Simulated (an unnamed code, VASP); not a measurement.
**Cross-check of AlCo between VASP and the unnamed code**

One calculation is typed for both programs; each brings its own data sets. How far apart do they land? The cell is taken from a series of runs on this material, whose earlier steps may have relaxed, scaled, displaced or heated it; both programs get it as it stands.

Calculated with the unnamed code; plane waves, with VASP 6.6.1 beside it; LDA.

### 1. The starting structure

It takes space group R-3m (No. 166, trigonal). Conventional cell: a = 4.108 Å, b = 4.108 Å, c = 4.761 Å, α = 90.00°, β = 90.00°, γ = 120.00°. Nearest to Al lie 8 Co at 2.38 to 2.50 Å. Nearest to Co lie 8 Al at 2.38 to 2.50 Å. Farther neighbours are not listed.

As a file:

```cif
data_structure
_symmetry_space_group_name_H-M 'P 1'
_symmetry_Int_Tables_number 1
_cell_length_a 2.8539
_cell_length_b 2.8539
_cell_length_c 2.8539
_cell_angle_alpha 92.075
_cell_angle_beta 92.075
_cell_angle_gamma 92.075
_cell_volume 23.20
loop_
_atom_site_label
_atom_site_type_symbol
_atom_site_fract_x
_atom_site_fract_y
_atom_site_fract_z
_atom_site_occupancy
Al1 Al 0.00000 0.00000 0.00000 1
Co2 Co 0.50000 0.50000 0.50000 1
```

### 2. VASP: zone-centre phonons, LDA

Second derivatives magnify differences that forces hide, and they need a tight electronic threshold.

Lines of VASP's logs that name or quote its potential files are left out.

Input file INCAR:

```
SYSTEM = AlCo
PREC = Accurate
ENCUT = 600
EDIFF = 1E-08
NELM = 120
ISMEAR = 1
SIGMA = 0.2
LREAL = .FALSE.
ALGO = Normal
GGA = PW92
NBANDS = 12
LASPH = .TRUE.
LORBIT = 11
LWAVE = .FALSE.
LCHARG = .FALSE.
ISIF = 2
IBRION = 8
GGA_COMPAT = .FALSE.
KPAR = 2
```

Input file POSCAR:

```
AlCo
1.0
    2.8529146814     -0.0521528798     -0.0521528798
   -0.0521528798      2.8529146814     -0.0521528798
   -0.0521528798     -0.0521528798      2.8529146814
Al Co
1 1
Direct
    0.0000000000      0.0000000000      0.0000000000
    0.5000000000      0.5000000000      0.5000000000
```

Input file KPOINTS:

```
Automatic mesh
0
Gamma
16 16 16
0 0 0
```

The projector-augmented-wave data sets are Al and Co (LDA family, release 64).

On the command line:

```console
> mpirun -np 2 vasp_std
```

Numbers of over 12 decimals in the logs are rounded to 6 here.

Log:

```text
[banner, memory and clock lines left out]
running    2 mpi-ranks, on    1 nodes
 distrk:  each k-point on    1 cores,    2 groups
 distr:  one band on    1 cores,    1 groups

 POSCAR found type information on POSCAR AlCo
 POSCAR found :  2 types and       2 ions
|                                                                             |
|               ----> ADVICE to this user running VASP <----                  |
|                                                                             |
|     You enforced a specific xc type in the INCAR file but a different       |
|     [... a line on the potential file left out ...]
|     I HOPE YOU KNOW WHAT YOU ARE DOING!                                     |
|                                                                             |

 LDA part: xc-table for (Slater(with rela. corr.)+PW92), standard interpolation
 POSCAR, INCAR and KPOINTS ok, starting setup
 FFT: planning ... GRIDC
 FFT: planning ... GRID_SOFT
 FFT: planning ... GRID
 WAVECAR not read
 entering main loop
       N       E                     dE             d eps       ncg     rms          rms(c)
DAV:   1     0.390284859492E+02    0.39028E+02   -0.58704E+03 10072   0.119E+03
DAV:   2    -0.134213230123E+02   -0.52450E+02   -0.48406E+02 10300   0.191E+02
DAV:   3    -0.151844786991E+02   -0.17632E+01   -0.17459E+01 12024   0.419E+01
DAV:   4    -0.152106126264E+02   -0.26134E-01   -0.26125E-01 11380   0.450E+00
DAV:   5    -0.152114000021E+02   -0.78738E-03   -0.78735E-03 12228   0.866E-01    0.122E+01
DAV:   6    -0.179103367584E+02   -0.26989E+01   -0.59936E+01 11192   0.105E+02    0.176E+01
DAV:   7    -0.136591534100E+02    0.42512E+01   -0.28494E+01 11304   0.681E+01    0.189E+00
DAV:   8    -0.136231197976E+02    0.36034E-01   -0.19905E-01 10840   0.361E+00    0.114E+00
DAV:   9    -0.136093061050E+02    0.13814E-01   -0.20274E-02 13640   0.177E+00    0.318E-01
DAV:  10    -0.136087343745E+02    0.57173E-03   -0.49360E-04 11448   0.180E-01    0.130E-01
DAV:  11    -0.136087216487E+02    0.12726E-04   -0.14426E-05 12140   0.385E-02    0.964E-03
DAV:  12    -0.136087203656E+02    0.12831E-05   -0.10826E-06 11544   0.994E-03    0.512E-03
DAV:  13    -0.136087202897E+02    0.75941E-07   -0.18770E-07 12556   0.318E-03    0.151E-03
DAV:  14    -0.136087202874E+02    0.22843E-08   -0.78645E-09  6968   0.105E-03
   1 F= -.13608720E+02 E0= -.13609204E+02  d E =0.145028E-02
 Linear response reoptimize wavefunctions to high precision
DAV:   1    -0.136087202873E+02    0.28081E-10   -0.10642E-09  7488   0.303E-04
DAV:   2    -0.136087202874E+02   -0.16030E-10   -0.14638E-10  5708   0.143E-04
 Linear response DOF=           2
 Linear response progress:
  Degree of freedom:   1/  2
       N       E                     dE             d eps       ncg     rms          rms(c)
RMM:   1    -0.591111776259E-02   -0.59111E-02    0.17939E-03 59165   0.627E-01
RMM:   2    -0.561470791240E-02    0.29641E-03   -0.56471E-05 38348   0.225E-01    0.599E-02
RMM:   3    -0.559392739582E-02    0.20781E-04   -0.11478E-04 42584   0.838E-02    0.290E-02
RMM:   4    -0.566059835481E-02   -0.66671E-04   -0.44909E-05 42419   0.494E-02    0.589E-03
RMM:   5    -0.566401294712E-02   -0.34146E-05   -0.32556E-06 44071   0.126E-02    0.203E-03
RMM:   6    -0.566416124943E-02   -0.14830E-06   -0.15985E-07 40200   0.464E-03    0.148E-03
RMM:   7    -0.566420057788E-02   -0.39328E-07   -0.49093E-08 39255   0.261E-03    0.613E-04
RMM:   8    -0.566423423817E-02   -0.33660E-07   -0.12387E-08 47189   0.757E-04    0.251E-04
RMM:   9    -0.566438008339E-02   -0.14585E-06   -0.93310E-10 48043   0.200E-04    0.868E-05
RMM:  10    -0.566440419479E-02   -0.24111E-07   -0.11725E-10 47001   0.602E-05    0.868E-06
RMM:  11    -0.566440962279E-02   -0.54280E-08   -0.81391E-11 46580   0.239E-05    0.451E-06
 first order change of Fermi-energy  -0.97273E-04
 force on displaced ion       1 direction 1 :  -6.605  -1.259  -1.259
 Linear response progress:
  Degree of freedom:   2/  2
       N       E                     dE             d eps       ncg     rms          rms(c)
RMM:   1    -0.169513405920E+00   -0.16951E+00   -0.10656E-01 39684   0.261E+00
RMM:   2    -0.169209800871E+00    0.30361E-03   -0.27329E-03 39532   0.551E-01    0.158E-01
RMM:   3    -0.169169559156E+00    0.40242E-04   -0.19766E-04 41783   0.115E-01    0.940E-02
RMM:   4    -0.169504395858E+00   -0.33484E-03   -0.17289E-04 44409   0.974E-02    0.713E-03
RMM:   5    -0.169484454609E+00    0.19941E-04   -0.51807E-06 45785   0.226E-02    0.483E-03
RMM:   6    -0.169477040630E+00    0.74140E-05   -0.42957E-07 40511   0.791E-03    0.360E-03
RMM:   7    -0.169458343970E+00    0.18697E-04   -0.96109E-08 40283   0.407E-03    0.380E-04
RMM:   8    -0.169454901817E+00    0.34422E-05   -0.18335E-08 48072   0.111E-03    0.915E-05
RMM:   9    -0.169454514540E+00    0.38728E-06   -0.19440E-09 47638   0.322E-04    0.290E-05
RMM:  10    -0.169454603960E+00   -0.89420E-07   -0.76594E-10 50155   0.108E-04    0.181E-05
RMM:  11    -0.169454557512E+00    0.46447E-07   -0.71245E-10 48381   0.527E-05    0.187E-06
RMM:  12    -0.169454548384E+00    0.91289E-08   -0.71302E-10 49846   0.306E-05    0.828E-07
 first order change of Fermi-energy  -0.11653E-02
 force on displaced ion       2 direction 1 :  -6.606  -1.258  -1.258
 Linear response finished
```

Parts of OUTCAR (step 2):

```text
ion  position               nearest neighbor table
   1  0.000  0.000  0.000-   2 2.38   2 2.38   2 2.50   2 2.50   2 2.50   2 2.50   2 2.50   2 2.50

  LATTYP: Found a trigonal (rhomboedric) cell.
 ALAT       =     2.8538679060
 COS(alpha) =    -0.0362027460

 Subroutine GETGRP returns: Found 12 space group operations
 (whereof 12 operations were pure point group operations)

The static configuration has the point symmetry D_3d.

 Found    417 irreducible k-points:

   k-points           NKPTS =    417   k-points in BZ     NKDIM =    417   number of bands    NBANDS=     12

   dimension x,y,z NGX =    24 NGY =   24 NGZ =   24
   dimension x,y,z NGXF=    48 NGYF=   48 NGZF=   48

   ENCUT  =  600.0 eV  44.10 Ry    6.64 a.u.   5.70  5.70  5.70*2*pi/ulx,y,z

   NELECT =      12.0000    total number of electrons

 k-points in reciprocal lattice and weights: Automatic mesh
   0.00000000  0.00000000  0.00000000       0.000
   0.06250000  0.00000000  0.00000000       0.001
   0.12500000  0.00000000  0.00000000       0.001
   0.18750000  0.00000000  0.00000000       0.001
   0.25000000  0.00000000  0.00000000       0.001
   0.31250000 -0.00000000  0.00000000       0.001
   0.37500000  0.00000000  0.00000000       0.001
   0.43750000 -0.00000000  0.00000000       0.001
   0.50000000  0.00000000  0.00000000       0.001
[...]
-0.43750000  0.50000000  0.43750000       0.001
   0.50000000  0.50000000  0.50000000       0.000

 average (electrostatic) potential at core
       1 -67.6078       2 -77.7258

  Total       -1.5287602     -1.5287602     -1.5287602      0.7736484      0.7736484      0.7736484
  in kB     -105.5904199   -105.5904199   -105.5904199     53.4353664     53.4353664     53.4353664
  external PRESSURE =    -105.5904199 kB  Pullay stress =       0.0000000 kB

  energy-cutoff  :      600.00
  volume of cell :       23.20
      direct lattice vectors                 reciprocal lattice vectors
     2.852914681 -0.052152880 -0.052152880     0.350757516  0.006531442  0.006531442
    -0.052152880  2.852914681 -0.052152880     0.006531442  0.350757516  0.006531442
    -0.052152880 -0.052152880  2.852914681     0.006531442  0.006531442  0.350757516

 POSITION                                       TOTAL-FORCE (eV/Angst)
 -----------------------------------------------------------------------------------
      0.00000      0.00000      0.00000        -0.000000      0.000000      0.000000
      1.37430      1.37430      1.37430         0.000000     -0.000000      0.000000
 -----------------------------------------------------------------------------------
    total drift:                                0.000000     -0.000000     -0.000000

 Eigenvectors and eigenvalues of the dynamical matrix
 ----------------------------------------------------

   1 f  =   10.975843 THz    68.963254 2PiTHz  366.114707 cm-1    45.392418 meV
             X         Y         Z           dx          dy          dz
      0.000000  0.000000  0.000000     0.478168    0.478168    0.478168
      1.374304  1.374304  1.374304    -0.323556   -0.323556   -0.323556

   2 f  =    8.402553 THz    52.794800 2PiTHz  280.279013 cm-1    34.750153 meV
             X         Y         Z           dx          dy          dz
      0.000000  0.000000  0.000000    -0.476529   -0.177217    0.653746
      1.374304  1.374304  1.374304     0.322495    0.119933   -0.442428

   3 f  =    8.402553 THz    52.794800 2PiTHz  280.279013 cm-1    34.750153 meV
             X         Y         Z           dx          dy          dz
      0.000000  0.000000  0.000000     0.479757   -0.652565    0.172808
      1.374304  1.374304  1.374304    -0.324680    0.441629   -0.116949

   4 f/i=    0.000224 THz     0.001405 2PiTHz    0.007462 cm-1     0.000925 meV
             X         Y         Z           dx          dy          dz
      0.000000  0.000000  0.000000    -0.323556   -0.323556   -0.323556
      1.374304  1.374304  1.374304    -0.478168   -0.478168   -0.478168

   5 f/i=    0.000756 THz     0.004751 2PiTHz    0.025224 cm-1     0.003127 meV
             X         Y         Z           dx          dy          dz
      0.000000  0.000000  0.000000     0.155282    0.295160   -0.450442
      1.374304  1.374304  1.374304     0.229449    0.436138   -0.665587

   6 f/i=    0.000756 THz     0.004751 2PiTHz    0.025224 cm-1     0.003127 meV
             X         Y         Z           dx          dy          dz
      0.000000  0.000000  0.000000    -0.430474    0.349715    0.080759
      1.374304  1.374304  1.374304    -0.636081    0.516750    0.119332

 ELASTIC MODULI CONTR FROM IONIC RELAXATION (kBar)
 Direction    XX          YY          ZZ          XY          YZ          ZX
 --------------------------------------------------------------------------------
 XX           0.0000      0.0000      0.0000      0.0000      0.0000      0.0000
 YY           0.0000      0.0000      0.0000      0.0000      0.0000      0.0000
 ZZ           0.0000      0.0000      0.0000      0.0000      0.0000      0.0000
 XY           0.0000      0.0000      0.0000      0.0000      0.0000      0.0000
 YZ           0.0000      0.0000      0.0000      0.0000      0.0000      0.0000
 ZX           0.0000      0.0000      0.0000      0.0000      0.0000      0.0000
 --------------------------------------------------------------------------------
```

This run has no spin polarisation, so a moment on Co, if there is one, isn't seen. Energies printed during the response cycles are not total energies of the cell.

### 3. The unnamed code: zone-centre phonons, LDA

The unnamed code runs on its PAW soft_1 files.

The same cell, functional (in two slightly different forms), mesh and smearing now go to the unnamed code, which takes its cutoff from its data sets.

Input file input.yaml:

```yaml
crystal:
  lattice:
    - [2.8529146814, -0.0521528798, -0.0521528798]
    - [-0.0521528798, 2.8529146814, -0.0521528798]
    - [-0.0521528798, -0.0521528798, 2.8529146814]
  atoms:
    - { symbol: Al, position: [0.0, 0.0, 0.0] }
    - { symbol: Co, position: [0.5, 0.5, 0.5] }
kpoints:
  mp_grid: { grid: [16, 16, 16] }
hamiltonian:
  xc: lda
  pseudopotentials: { kind: paw, paw: { folder: soft_1 }, xc_functional: pbe }
scf:
  occupations: { method: methfessel_paxton, width: 0.2 }
output:
  eigenvalues: true
phonons:
  method: dfpt
```

On the command line:

```console
> dft run input.yaml --threads 4 --pin off --max-ram 10240MiB --backend cpu --events-out ev --progress --plain --runs-dir out
```

Log:

```text
Engine: dft, x86_64-unknown-linux-gnu
Pseudopotentials: kind: paw
Pseudopotential: Al, paw, valence charge 3, recommended cutoff 420 eV (normal), soft_1/Al.paw
Pseudopotential: Co, paw, valence charge 17, recommended cutoff 420 eV (normal), soft_1/Co.paw
Functional definition: SPW92
  exchange = slater_x
  correlation = pw_c
Crystal: 2 atoms, lattice volume = 23.197 Å³
Basis set: ecut = 420 eV, 455 PW (Γ), exchange–correlation on 40×40×40 points (8 copies of the dense FFT grid, shifted against one another)
Bands: 14, of which v1, the nominal top of the filled ones, is band 10 counted from 1 (9 counted from 0)
Symmetry: 12 space group operations
k-points: 1098 of 4096 (irreducible under 2 space group operations, time reversal used)
Non-local potential: Al, projectors of the file, l = 0: 2, l = 1: 2, l = 2: 1
Non-local potential: Co, projectors of the file, l = 0: 3, l = 1: 2, l = 2: 3, l = 3: 1
PAW form: soft (Blöchl's): semilocal exchange-correlation on the pseudo side does not see the compensation charge
PAW frozen core: Al, regenerated for the run's functional, and the local potential with it (the file was generated under x = pbe(κ = 0.804, μ = 0.219515), c = pbe(β = 0.066725))
PAW frozen core: Co, regenerated for the run's functional, and the local potential with it (the file was generated under x = pbe(κ = 0.804, μ = 0.219515), c = pbe(β = 0.066725))
PAW one-centre angular grid: Al, 110 points (default); XC on 64 Gauss nodes
PAW one-centre angular grid: Co, 590 points (default); XC on 64 Gauss nodes
Initial density: superposition of atomic densities (chi_scale 0.1, normalization cell, long waves kept (reshape's long-wave potential 0.00 eV rms))
Initial wavefunctions: pseudopotential atomic-orbital guess
Functional: x = slater, c = lda
SCF iter   1: F=—  HF=-5577.192728 eV  |F-HF|=—  |Δ(HF+E_count)|=         —  Δρ=8.20e-2  dr2=1.39e0  ethr=3.10e-3  ⟨swp⟩=4.0  Hψ=69943  notcnv=0
preconditioner: auto → none  [metal: Δε(μ)=0.010 eV  Ē_g=8.492 eV  σ=0.200 eV  W_gap=0.04  n_scr=6 (ndim 8)  ℏωp=26.7 eV  f_vac=0.000  D(μ)=1.06/eV (n_scr^D=6)  sad-step TF]
SCF iter   2: F=—  HF=-5577.153678 eV  |F-HF|=—  |Δ(HF+E_count)|=   3.90e-2  S|Δr|=    0.00e0  Δρ=8.60e-2  dr2=1.53e0  ethr=3.10e-3  ⟨swp⟩=1.0  Hψ=24156  notcnv=0
SCF iter   3: F=—  HF=-5576.917505 eV  |F-HF|=—  |Δ(HF+E_count)|=   2.36e-1  S|Δr|=    0.00e0  Δρ=1.41e-2  dr2=4.14e-2  ethr=3.10e-3  ⟨swp⟩=2.8  Hψ=25577  notcnv=0
SCF iter   4: F=—  HF=-5576.907819 eV  |F-HF|=—  |Δ(HF+E_count)|=   9.69e-3  S|Δr|=    0.00e0  Δρ=2.29e-3  dr2=7.80e-4  ethr=2.07e-4  ⟨swp⟩=1.1  Hψ=23803  notcnv=0  defer=10
SCF iter   5: F=—  HF=-5576.907684 eV  |F-HF|=—  |Δ(HF+E_count)|=   1.35e-4  S|Δr|=    0.00e0  Δρ=2.63e-4  dr2=7.10e-6  ethr=3.90e-6  ⟨swp⟩=2.6  Hψ=21808  notcnv=0  defer=10
SCF iter   6: F=—  HF=-5576.907675 eV  |F-HF|=—  |Δ(HF+E_count)|=   9.09e-6  S|Δr|=    0.00e0  Δρ=1.87e-5  dr2=3.14e-8  ethr=3.55e-8  ⟨swp⟩=2.6  Hψ=27589  notcnv=0  defer=10
SCF iter   7: F=—  HF=-5576.907674 eV  |F-HF|=—  |Δ(HF+E_count)|=   1.54e-6  S|Δr|=    0.00e0  Δρ=4.28e-6  dr2=1.24e-9  ethr=1.57e-10  ⟨swp⟩=2.0  Hψ=26458  notcnv=0  defer=10
SCF iter   8: F=-5576.907674 eV  HF=-5576.907674 eV  |F-HF|=5.46e-12  |Δ(HF+E_count)|=  9.93e-10  S|Δr|=    0.00e0  Δρ=2.00e-7  dr2=3.12e-12  ethr=1.00e-12  ⟨swp⟩=4.0  Hψ=75580  notcnv=0
SCF 1 converged in 8 iterations: F = -5576.907674 eV  dr2 = 3.12e-12
  greatest PAW one-centre occupation: 1.001 electrons in one spin orbital (limit 2), on the Co atom at site 1 (counted from 0), in its partial waves of l = 1
DFPT response loops at Γ: preconditioner auto → Kerker (q_TF=auto, 2.662 Å⁻¹) (partly filled bands, converged f_vac=0.000); β = 1.00, the filter's whole step (`scf.mixing.beta` (0.50) is not read by the response loops under this deck's `scf.mixing.preconditioner`; to damp them name `kerker` or `kerker_dos`, under which they read `scf.mixing.beta`, and type it under 1.00, their step now; both keys bind the ground state too); Broyden in place of MSR1
SCF converged after 8 iterations
Stability not checked: this state was not tested for a lower state beside it, because cold or Methfessel-Paxton smearing, or corrected tetrahedra, fill the levels in a way that the test cannot read (fill_not_monotonic; see scf.lower_state_search)
Free energy (F): -5576.907674 eV
Harris-Foulkes:  -5576.907674 eV  (|F-HF|=5.46e-12)
Internal energy: -5576.909275 eV  (E = F + TS)
E sigma→0 (E₀):  -5576.908074 eV
Entropy (-TS):   0.001601 eV (0.800 meV/atom)
Fermi energy:    14.091699 eV
--- Per-component energies (eV) ---
  E_band       = -287.464417
  E_kinetic    = 322.377919
  E_local      = -3500.686280  (includes V_loc(G=0)·N_el)
  E_nonlocal   = 453.166126
  E_hartree    = 1578.645659
  E_xc         = -131.305518
  E_vxc        = -150.819094  (∫ρ·V_xc dr)
  E_paw        = -1958.640900  (= ΣΔE_a)
  E_vpaw       = -568.794322  (= ΣTr[D̂ρ^β])
  E_aug_tail   = -0.000038  (compensation charges beyond the density's cutoff)
  E_ewald      = -2340.940212
  E_core_change = 0.473968  (= ΣΔE_core)
  E_smearing   = 0.001601  (= −TS)
  E_closure    = 0.000000  (closes the sum)
  Σ components = -5576.907674   (vs F -5576.907674, Δ=0.00e0)
--- Band table (eV; the first three rows and the last of 1098) ---
  k-point 0: bands = [... 6 lower, 11.1096, 13.1663, 13.3349, 13.3349, 19.8080, 20.1443, 20.1443, 22.8997]
  k-point 1: bands = [... 6 lower, 11.1298, 13.1376, 13.2962, 13.3262, 19.2767, 20.0535, 20.2432, 22.8909]
  k-point 2: bands = [... 6 lower, 11.1879, 13.0420, 13.1897, 13.3197, 17.9823, 20.3369, 20.5301, 22.8657]
  k-point 1097: bands = [... 6 lower, 10.2938, 13.8544, 13.8544, 16.2281, 16.2281, 16.7260, 18.4199, 19.2974]
--- Phonons (Γ-DFPT): 2 representative perturbations + reference, on 1098 of 4096 k-points (Σ response iterations 6) ---
  k mesh reduced under 2 symmetry operations, with k and −k counted as one. Each operation leaves every solved perturbation unchanged. A smaller set is not used because it would not reduce the number of displacements times k-points to solve
  ASR residual: 6.729e-5 → 0.000e0 eV/Å²; symmetrization residual: 2.151e-6 eV/Å²
  ASR residual per site (eV/Å²): 5.22e-5 6.73e-5
  Γ frequencies (cm⁻¹): 0.00 0.00 0.00 278.83 278.83 364.26
  non-analytic LO–TO correction: not included (Born effective charges unavailable; polar crystals: no LO–TO splitting at Γ)
```

Run time: 1.7 min. Hardware: 4 threads of AMD EPYC (Zen 3), shared host; peak memory 1.3 GiB.

In the SCF lines HF is the Harris–Foulkes energy and dr2 the Hartree energy of the density residual, in eV; the loop may stop once dr2 is under the threshold and the program's other checks hold. Hψ counts applications of the Hamiltonian.

### 4. Comparison

Known differences besides the potentials themselves: the data sets hold 20 valence electrons in the unnamed code (on its PAW soft_1 files) and 12 in VASP; the cutoff is 420 eV in the unnamed code and 600 eV in VASP; VASP's log shows a relativistic correction to its local exchange, the unnamed code's none. Total energies have different zeros and are not compared.

Compared:

| quantity | unnamed code | VASP | difference |
| --- | --- | --- | --- |
| optical mode 1 to 2 (cm⁻¹) | 278.8 | 280.3 | -0.52 % |
| optical mode 3 (cm⁻¹) | 364.3 | 366.1 | -0.51 % |

Modes are paired by rising frequency, not by their patterns, so a pair may set unlike modes beside each other; they are those without the splitting of longitudinal modes.

### 5. Results

```json
{
  "r.m.s. difference of the optical zone-centre modes, each program's sorted by frequency (zone-centre phonons, LDA)": "1.6 cm⁻¹",
  "difference in optical mode 1 to 2 (zone-centre phonons, LDA)": "-0.5 %"
}
```

What this shows: The r.m.s. difference of the optical zone-centre modes, each program's sorted by frequency is 1.6 cm⁻¹ (zone-centre phonons, LDA). The data sets hold unlike numbers of valence electrons (20 in the unnamed code and 12 in VASP), so part of the differences may come from the potentials. Among the rows given in per cent, the largest difference of the zone-centre phonons, LDA pair is in optical mode 1 to 2, -0.5 %. Such differences can come from data sets, numerical settings and the points named under the comparisons, not from the functional's error against experiment.

[Lines on the potential files, build, host, timing and source positions are cut from VASP's logs without a mark.]

[Logs are printed without paths, hosts, clocks, repeated set-up lines and the standing remarks that a program may print on its own settings, such as how far it seeks lower states.]

[Hosts, paths, dates, database ids (printed as entryN), source tags and the programs' standing remarks are cut or masked in the printed files.]

[VASP runs that did not converge can be left out without a line of their own.]
